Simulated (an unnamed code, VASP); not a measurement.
**Cross-check of Mg between VASP and the unnamed code**

One calculation is typed for both programs; each brings its own data sets. How far apart do they land? The cell is taken from a series of runs on this material, whose earlier steps may have relaxed, scaled, displaced or heated it; both programs get it as it stands.

Main program and level: unnamed code; plane waves, with VASP 6.6.1 beside it; PBEsol.

## Step 1: Set-up

The structure is hexagonal, space group P6_3/mmc (No. 194). Conventional cell: a = 3.190 Å, b = 3.190 Å, c = 5.106 Å, α = 90.00°, β = 90.00°, γ = 120.00°. Nearest to Mg lie 12 Mg at 3.15 to 3.19 Å.

## Step 2: VASP: zone-centre phonons, PBEsol

Second derivatives magnify differences that forces hide, and they need a tight electronic threshold.

Lines of VASP's logs that name or quote its potential files are left out.

The input, INCAR:

```
SYSTEM = Mg
PREC = Accurate
ENCUT = 600
EDIFF = 1E-08
NELM = 120
ISMEAR = 1
SIGMA = 0.15
LREAL = .FALSE.
ALGO = Normal
GGA = PS
NBANDS = 8
LORBIT = 11
LWAVE = .FALSE.
LCHARG = .FALSE.
ISIF = 2
IBRION = 8
LASPH = .TRUE.
GGA_COMPAT = .FALSE.
KPAR = 2
```

The input, POSCAR:

```
Mg
1.0
    3.1900742091      0.0000000000      0.0000000000
   -1.5950371045      2.7626853050      0.0000000000
    0.0000000000      0.0000000000      5.1064549672
Mg
2
Direct
    0.6666666666      0.3333333332      0.7500000000
    0.3333333332      0.6666666666      0.2500000000
```

The input, KPOINTS:

```
Automatic mesh
0
Gamma
15 15 8
0 0 0
```

PAW data sets: Mg (PBE family, release 64).

On the command line:

```sh
$ mpirun -np 2 vasp_std
```

Numbers of over 12 decimals in the logs are rounded to 6 here.

What it wrote:

```text
[banner, memory and clock lines left out]
running    2 mpi-ranks, on    1 nodes
 distrk:  each k-point on    1 cores,    2 groups
 distr:  one band on    1 cores,    1 groups

 POSCAR found type information on POSCAR Mg
 POSCAR found :  1 types and       2 ions
|                                                                             |
|               ----> ADVICE to this user running VASP <----                  |
|                                                                             |
|     You enforced a specific xc type in the INCAR file but a different       |
|     [... a line on the potential file left out ...]
|     I HOPE YOU KNOW WHAT YOU ARE DOING!                                     |
|                                                                             |

 LDA part: xc-table for (Slater+PW92), standard interpolation
 POSCAR, INCAR and KPOINTS ok, starting setup
 FFT: planning ... GRIDC
 FFT: planning ... GRID_SOFT
 FFT: planning ... GRID
 WAVECAR not read
 entering main loop
       N       E                     dE             d eps       ncg     rms          rms(c)
DAV:   1    -0.672146502066E+00   -0.67215E+00   -0.14278E+03  2160   0.396E+02
DAV:   2    -0.345255682565E+01   -0.27804E+01   -0.26992E+01  2928   0.231E+01
DAV:   3    -0.346791128365E+01   -0.15354E-01   -0.15338E-01  2952   0.231E+00
DAV:   4    -0.346795846833E+01   -0.47185E-04   -0.47184E-04  3032   0.103E-01
DAV:   5    -0.346795863279E+01   -0.16446E-06   -0.16452E-06  2992   0.441E-03    0.966E-01
DAV:   6    -0.345739605396E+01    0.10563E-01   -0.56267E-04  2608   0.178E-01    0.615E-01
DAV:   7    -0.344784126075E+01    0.95548E-02   -0.23525E-03  2328   0.325E-01    0.314E-02
DAV:   8    -0.344784610850E+01   -0.48478E-05   -0.16612E-05  3424   0.292E-02    0.641E-03
DAV:   9    -0.344784580948E+01    0.29902E-06   -0.92647E-07  2488   0.460E-03    0.581E-04
DAV:  10    -0.344784567650E+01    0.13298E-06   -0.37344E-09  3328   0.372E-04    0.134E-04
DAV:  11    -0.344784566864E+01    0.78622E-08   -0.20616E-10  1568   0.122E-04
   1 F= -.34478457E+01 E0= -.34475144E+01  d E =-.993664E-03
 Linear response reoptimize wavefunctions to high precision
DAV:   1    -0.344784566731E+01    0.13324E-08   -0.37123E-12  1928   0.114E-05
DAV:   2    -0.344784566731E+01   -0.28422E-13   -0.12539E-13  1400   0.274E-06
 Linear response DOF=           2
 Linear response progress:
  Degree of freedom:   1/  2
       N       E                     dE             d eps       ncg     rms          rms(c)
RMM:   1    -0.129450506217E-02   -0.12945E-02   -0.91436E-04 16650   0.181E-01
RMM:   2    -0.130157123269E-02   -0.70662E-05   -0.68219E-06 13986   0.153E-02    0.214E-02
RMM:   3    -0.128783389865E-02    0.13737E-04   -0.42443E-07 14474   0.647E-03    0.136E-02
RMM:   4    -0.128909769251E-02   -0.12638E-05   -0.10871E-06 14009   0.104E-02    0.743E-04
RMM:   5    -0.128965037215E-02   -0.55268E-06   -0.10559E-08 14827   0.502E-04    0.999E-05
RMM:   6    -0.128971339205E-02   -0.63020E-07   -0.19606E-10 14762   0.814E-05    0.182E-05
RMM:   7    -0.128976596330E-02   -0.52571E-07    0.30937E-11 15485   0.172E-05    0.114E-06
RMM:   8    -0.128976772000E-02   -0.17567E-08   -0.17723E-10 14718   0.229E-06    0.383E-07
 first order change of Fermi-energy   0.25361E-06
 force on displaced ion       1 direction 1 :  -0.768  -0.000   0.000
 Linear response progress:
  Degree of freedom:   2/  2
       N       E                     dE             d eps       ncg     rms          rms(c)
RMM:   1    -0.624395177934E-02   -0.62440E-02   -0.69891E-03  6881   0.288E-01
RMM:   2    -0.391883865246E-02    0.23251E-02    0.22408E-04  4743   0.395E-02    0.296E-02
RMM:   3    -0.392811677254E-02   -0.92781E-05    0.12872E-05  4775   0.134E-02    0.136E-02
RMM:   4    -0.396115640455E-02   -0.33040E-04   -0.14386E-05  4825   0.754E-03    0.521E-03
RMM:   5    -0.395980041155E-02    0.13560E-05   -0.66391E-07  4827   0.406E-03    0.275E-04
RMM:   6    -0.396022265151E-02   -0.42224E-06   -0.26528E-07  4968   0.252E-04    0.153E-04
RMM:   7    -0.396044841758E-02   -0.22577E-06   -0.23147E-08  5029   0.102E-04    0.521E-06
RMM:   8    -0.396047045397E-02   -0.22036E-07    0.41155E-08  5171   0.108E-05    0.198E-06
RMM:   9    -0.396046780734E-02    0.26466E-08    0.21430E-08  4856   0.246E-06    0.647E-07
 first order change of Fermi-energy  -0.28383E-05
 force on displaced ion       1 direction 3 :  -0.000   0.000  -2.956
 Linear response finished
```

Parts of OUTCAR (step 2):

```text
ion  position               nearest neighbor table
   1  0.667  0.333  0.750-   2 3.15   2 3.15   2 3.15   2 3.15   2 3.15   2 3.15
   2  0.333  0.667  0.250-   1 3.15   1 3.15   1 3.15   1 3.15   1 3.15   1 3.15

  LATTYP: Found a hexagonal cell.
 ALAT       =     3.1900742091
 C/A-ratio  =     1.6007323443

 Subroutine GETGRP returns: Found 24 space group operations
 (whereof 12 operations were pure point group operations)

The static configuration has the point symmetry D_3d.
 The point group associated with its full space group is D_6h.

 Found    135 irreducible k-points:

   k-points           NKPTS =    135   k-points in BZ     NKDIM =    135   number of bands    NBANDS=      8

   dimension x,y,z NGX =    28 NGY =   28 NGZ =   42
   dimension x,y,z NGXF=    56 NGYF=   56 NGZF=   84

   ENCUT  =  600.0 eV  44.10 Ry    6.64 a.u.   6.37  6.37 10.20*2*pi/ulx,y,z

   NELECT =       4.0000    total number of electrons

 k-points in reciprocal lattice and weights: Automatic mesh
   0.00000000  0.00000000  0.00000000       0.001
   0.06666667 -0.00000000  0.00000000       0.003
   0.13333333 -0.00000000  0.00000000       0.003
   0.20000000  0.00000000  0.00000000       0.003
   0.26666667 -0.00000000  0.00000000       0.003
   0.33333333  0.00000000  0.00000000       0.003
   0.40000000 -0.00000000  0.00000000       0.003
   0.46666667  0.00000000  0.00000000       0.003
   0.06666667  0.06666667  0.00000000       0.003
[...]
0.33333333  0.26666667  0.50000000       0.007
   0.33333333  0.33333333  0.50000000       0.001

 average (electrostatic) potential at core
       1 -38.7952       2 -38.7952

  Total       -0.0164581     -0.0164581     -0.0165299     -0.0000000      0.0000000      0.0000000
  in kB       -0.5859199     -0.5859199     -0.5884765     -0.0000000      0.0000000      0.0000000
  external PRESSURE =      -0.5867721 kB  Pullay stress =       0.0000000 kB

  energy-cutoff  :      600.00
  volume of cell :       45.00
      direct lattice vectors                 reciprocal lattice vectors
     3.190074209  0.000000000  0.000000000     0.313472332  0.180983335  0.000000000
    -1.595037105  2.762685305  0.000000000     0.000000000  0.361966670  0.000000000
     0.000000000  0.000000000  5.106454967     0.000000000  0.000000000  0.195830573

 POSITION                                       TOTAL-FORCE (eV/Angst)
 -----------------------------------------------------------------------------------
      1.59504      0.92090      3.82984         0.000000     -0.000000     -0.000000
     -0.00000      1.84179      1.27661        -0.000000      0.000000      0.000000
 -----------------------------------------------------------------------------------
    total drift:                               -0.000000     -0.000000      0.000000

 Eigenvectors and eigenvalues of the dynamical matrix
 ----------------------------------------------------

   1 f  =    7.710071 THz    48.443803 2PiTHz  257.180275 cm-1    31.886276 meV
             X         Y         Z           dx          dy          dz
      1.595037  0.920895  3.829841    -0.000000    0.000000    0.707107
     -0.000000  1.841790  1.276614     0.000000    0.000000   -0.707107

   2 f  =    3.930051 THz    24.693237 2PiTHz  131.092381 cm-1    16.253376 meV
             X         Y         Z           dx          dy          dz
      1.595037  0.920895  3.829841     0.633761    0.313604   -0.000000
     -0.000000  1.841790  1.276614    -0.633761   -0.313604   -0.000000

   3 f  =    3.930051 THz    24.693237 2PiTHz  131.092381 cm-1    16.253376 meV
             X         Y         Z           dx          dy          dz
      1.595037  0.920895  3.829841     0.313604   -0.633761    0.000000
     -0.000000  1.841790  1.276614    -0.313604    0.633761    0.000000

   4 f  =    0.000000 THz     0.000001 2PiTHz    0.000003 cm-1     0.000000 meV
             X         Y         Z           dx          dy          dz
      1.595037  0.920895  3.829841     0.002523    0.120645    0.696734
     -0.000000  1.841790  1.276614     0.002523    0.120645    0.696734

   5 f  =    0.000000 THz     0.000000 2PiTHz    0.000001 cm-1     0.000000 meV
             X         Y         Z           dx          dy          dz
      1.595037  0.920895  3.829841     0.703375    0.071019   -0.014844
     -0.000000  1.841790  1.276614     0.703375    0.071019   -0.014844

   6 f/i=    0.000000 THz     0.000000 2PiTHz    0.000001 cm-1     0.000000 meV
             X         Y         Z           dx          dy          dz
      1.595037  0.920895  3.829841     0.072510   -0.693110    0.119755
     -0.000000  1.841790  1.276614     0.072510   -0.693110    0.119755

 ELASTIC MODULI CONTR FROM IONIC RELAXATION (kBar)
 Direction    XX          YY          ZZ          XY          YZ          ZX
 --------------------------------------------------------------------------------
 XX         -34.4776     34.4776      0.0000     -0.0000     -0.0000     -0.0000
 YY          34.4776    -34.4776     -0.0000     -0.0000      0.0000      0.0000
 ZZ           0.0000     -0.0000     -0.0000     -0.0000     -0.0000     -0.0000
 XY          -0.0000     -0.0000     -0.0000    -34.4776      0.0000      0.0000
 YZ          -0.0000      0.0000     -0.0000      0.0000     -0.0000     -0.0000
 ZX          -0.0000      0.0000     -0.0000      0.0000     -0.0000     -0.0000
 --------------------------------------------------------------------------------
```

## Step 3: unnamed code: zone-centre phonons, PBEsol

The unnamed code runs on its default PAW (the set named soft_2) files.

The same cell, functional, mesh and smearing now go to the unnamed code, which takes its cutoff from its data sets.

The input, input.yaml:

```yaml
crystal:
  lattice:
    - [3.1900742091, 0.0, 0.0]
    - [-1.5950371045, 2.762685305, 0.0]
    - [0.0, 0.0, 5.1064549672]
  atoms:
    - { symbol: Mg, position: [0.6666666667, 0.3333333333, 0.75] }
    - { symbol: Mg, position: [0.3333333333, 0.6666666667, 0.25] }
kpoints:
  mp_grid: { grid: [15, 15, 8] }
hamiltonian:
  xc: pbesol
scf:
  occupations: { method: methfessel_paxton, width: 0.15 }
output:
  eigenvalues: true
phonons:
  method: dfpt
```

On the command line:

```sh
$ dft run input.yaml --threads 4 --pin off --max-ram 7168MiB --backend cpu --events-out ev --progress --plain --runs-dir out
```

What it wrote:

```text
zone centre: on kpoints.mp_grid the ground state, and the responses unless they are solved on pairs of k-points, stand on 320 of the mesh's 1800 k-points, reduced under 4 symmetry operations, with k and −k counted as one. Each operation leaves every solved displacement unchanged or reverses it
Engine: dft, aarch64-unknown-linux-gnu
Pseudopotentials: kind: paw
Pseudopotential: Mg, paw, valence charge 10, recommended cutoff 420 eV (normal), Mg.paw
Functional definition: PBEsol
  exchange = pbesol_x
  correlation = pbesol_c
Crystal: 2 atoms, lattice volume = 45.004 Å³
Basis set: ecut = 420 eV, 881 PW (Γ), exchange–correlation on 48×48×72 points (8 copies of the dense FFT grid, shifted against one another)
Bands: 14, of which v1, the nominal top of the filled ones, is band 10 counted from 1 (9 counted from 0)
Symmetry: 24 space group operations
k-points: 320 of 1800 (irreducible under 4 space group operations, time reversal used)
Non-local potential: Mg, projectors of the file, l = 0: 3, l = 1: 2, l = 2: 1
PAW form: soft (Blöchl's): semilocal exchange-correlation on the pseudo side does not see the compensation charge
PAW frozen core: Mg, regenerated for the run's functional, and the local potential with it (the file was generated under x = pbe(κ = 0.804, μ = 0.219515), c = pbe(β = 0.066725))
PAW one-centre angular grid: Mg, 110 points (default); XC on 64 Gauss nodes
Initial density: superposition of atomic densities (neutral atoms: chi_scale 0, normalization atom), corrected by the library's trained network
Initial wavefunctions: pseudopotential atomic-orbital guess
Functional: x = pbesol(κ = 0.804, μ = 0.123457), c = pbesol(β = 0.046)
SCF iter   1: F=—  HF=-3824.103526 eV  |F-HF|=—  |Δ(HF+E_count)|=         —  Δρ=2.07e-3  dr2=1.05e-3  ethr=1.77e-3  ⟨swp⟩=5.0  Hψ=21964  notcnv=0
preconditioner: auto → none  [metal: Δε(μ)=0.033 eV  Ē_g=6.988 eV  σ=0.150 eV  W_gap=0.19  n_scr=8 (ndim 8)  ℏωp=11.1 eV  f_vac=0.000  D(μ)=0.99/eV (n_scr^D=2)  sad-step TF]
SCF iter   2: F=—  HF=-3824.102267 eV  |F-HF|=—  |Δ(HF+E_count)|=   1.26e-3  S|Δr|=    0.00e0  Δρ=9.68e-4  dr2=3.20e-4  ethr=5.24e-6  ⟨swp⟩=2.9  Hψ=10396  notcnv=0
SCF iter   3: F=—  HF=-3824.102156 eV  |F-HF|=—  |Δ(HF+E_count)|=   1.12e-4  S|Δr|=    0.00e0  Δρ=1.56e-4  dr2=1.07e-5  ethr=1.60e-6  ⟨swp⟩=2.5  Hψ=8319  notcnv=0
SCF iter   4: F=—  HF=-3824.102155 eV  |F-HF|=—  |Δ(HF+E_count)|=   7.14e-7  S|Δr|=    0.00e0  Δρ=4.00e-5  dr2=3.34e-7  ethr=5.37e-8  ⟨swp⟩=2.1  Hψ=7258  notcnv=0
SCF iter   5: F=—  HF=-3824.102155 eV  |F-HF|=—  |Δ(HF+E_count)|=   1.11e-7  S|Δr|=    0.00e0  Δρ=8.31e-6  dr2=1.49e-8  ethr=1.67e-9  ⟨swp⟩=2.0  Hψ=7522  notcnv=0
SCF iter   6: F=—  HF=-3824.102155 eV  |F-HF|=—  |Δ(HF+E_count)|=   1.11e-8  S|Δr|=    0.00e0  Δρ=3.55e-7  dr2=2.04e-11  ethr=7.46e-11  ⟨swp⟩=2.0  Hψ=7595  notcnv=0
SCF iter   7: F=-3824.102155 eV  HF=-3824.102155 eV  |F-HF|=9.09e-13  |Δ(HF+E_count)|=  4.55e-12  S|Δr|=    0.00e0  Δρ=6.51e-8  dr2=8.40e-13  ethr=1.00e-12  ⟨swp⟩=5.1  Hψ=16243  notcnv=0
SCF 1 converged in 7 iterations: F = -3824.102155 eV  dr2 = 8.40e-13
  greatest PAW one-centre occupation: 1.000 electrons in one spin orbital (limit 2), on the Mg atom at site 1 (counted from 0), in its partial waves of l = 0
DFPT response loops at Γ: preconditioner auto → Kerker (q_TF=auto, 2.383 Å⁻¹) (partly filled bands, converged f_vac=0.000); β = 1.00, the filter's whole step (`scf.mixing.beta` (0.50) is not read by the response loops under this deck's `scf.mixing.preconditioner`; to damp them name `kerker` or `kerker_dos`, under which they read `scf.mixing.beta`, and type it under 1.00, their step now; both keys bind the ground state too); Broyden in place of MSR1
SCF converged after 7 iterations
Stability not checked: this state was not tested for a lower state beside it, because cold or Methfessel-Paxton smearing, or corrected tetrahedra, fill the levels in a way that the test cannot read (fill_not_monotonic; see scf.lower_state_search)
Free energy (F): -3824.102155 eV
Harris-Foulkes:  -3824.102155 eV  (|F-HF|=9.09e-13)
Internal energy: -3824.101148 eV  (E = F + TS)
E sigma→0 (E₀):  -3824.101903 eV
Entropy (-TS):   -0.001007 eV (-0.504 meV/atom)
Fermi energy:    5.768703 eV
--- Per-component energies (eV) ---
  E_band       = -708.881252
  E_kinetic    = 149.957069
  E_local      = -3225.209982  (includes V_loc(G=0)·N_el)
  E_nonlocal   = 192.705839
  E_hartree    = 1150.209745
  E_xc         = -56.367432
  E_vxc        = -73.082050  (∫ρ·V_xc dr)
  E_paw        = -562.503065  (= ΣΔE_a)
  E_vpaw       = -53.671574  (= ΣTr[D̂ρ^β])
  E_aug_tail   = -0.000005  (compensation charges beyond the density's cutoff)
  E_ewald      = -1473.011042
  E_core_change = 0.117725  (= ΣΔE_core)
  E_smearing   = -0.001007  (= −TS)
  E_closure    = -0.000000  (closes the sum)
  Σ components = -3824.102155   (vs F -3824.102155, Δ=0.00e0)
--- Band table (eV; the first three rows and the last of 320) ---
  k-point 0: bands = [... 6 lower, -36.7749, -36.7749, -1.2439, 4.1343, 4.6642, 16.6723, 16.6723, 16.7887]
  k-point 1: bands = [... 6 lower, -36.7751, -36.7751, -1.1532, 3.0802, 5.8735, 16.7439, 16.7439, 16.8494]
  k-point 2: bands = [... 6 lower, -36.7758, -36.7758, -0.8817, 1.9590, 7.4605, 15.1444, 16.9502, 16.9502]
  k-point 319: bands = [... 6 lower, -36.7821, -36.7821, 3.3359, 3.3359, 8.2276, 8.2276, 9.7070, 9.7070]
--- Phonons (Γ-DFPT): 2 representative perturbations + reference, on 320 of 1800 k-points (Σ response iterations 6) ---
  k mesh reduced under 4 symmetry operations, with k and −k counted as one. Each operation leaves every solved displacement unchanged or reverses it
  ASR residual: 6.380e-5 → 0.000e0 eV/Å²; symmetrization residual: 1.773e-10 eV/Å²
  ASR residual per site (eV/Å²): 6.38e-5 6.38e-5
  Γ frequencies (cm⁻¹): 0.00 0.00 0.00 130.62 130.62 256.50
  non-analytic LO–TO correction: not included (Born effective charges unavailable; polar crystals: no LO–TO splitting at Γ)
```

It took 8.2 s on 4 threads of Arm Neoverse V2, shared host.

## Step 4: Side by side

Known differences besides the potentials themselves: the data sets hold 20 valence electrons in the unnamed code (on its default PAW (the set named soft_2) files) and 4 in VASP; the cutoff is 420 eV in the unnamed code and 600 eV in VASP; the unnamed code makes its cores anew for this functional, VASP keeps those of its PBE data sets. Total energies have different zeros and are not compared.

Both answers:

| quantity | unnamed code | VASP | difference |
| --- | --- | --- | --- |
| optical mode 1 to 2 (cm⁻¹) | 130.6 | 131.1 | -0.36 % |
| optical mode 3 (cm⁻¹) | 256.5 | 257.2 | -0.26 % |

Modes are paired by rising frequency, not by their patterns, so a pair may set unlike modes beside each other; they are those without the splitting of longitudinal modes.

## Step 5: Results

```yaml
r_m_s_difference_of_the_optical_zone_centre_modes_each_program_s_sorted_by_frequency_zone_centre_phonons_pbesol: 0.55 cm⁻¹
```

**Reading.** The r.m.s. difference of the optical zone-centre modes, each program's sorted by frequency is 0.55 cm⁻¹ (zone-centre phonons, PBEsol). The data sets hold unlike numbers of valence electrons (20 in the unnamed code and 4 in VASP), so part of the differences may come from the potentials. Such differences can come from data sets, numerical settings and the points named under the comparisons, not from the functional's error against experiment.

[Lines on the potential files, build, host, timing and source positions are cut from VASP's logs without a mark.]

[Logs are printed without paths, hosts, clocks, repeated set-up lines and the standing remarks that a program may print on its own settings, such as how far it seeks lower states.]

[Hosts, paths, dates, database ids (printed as entryN), source tags and the programs' standing remarks are cut or masked in the printed files.]

[VASP runs that did not converge can be left out without a line of their own.]
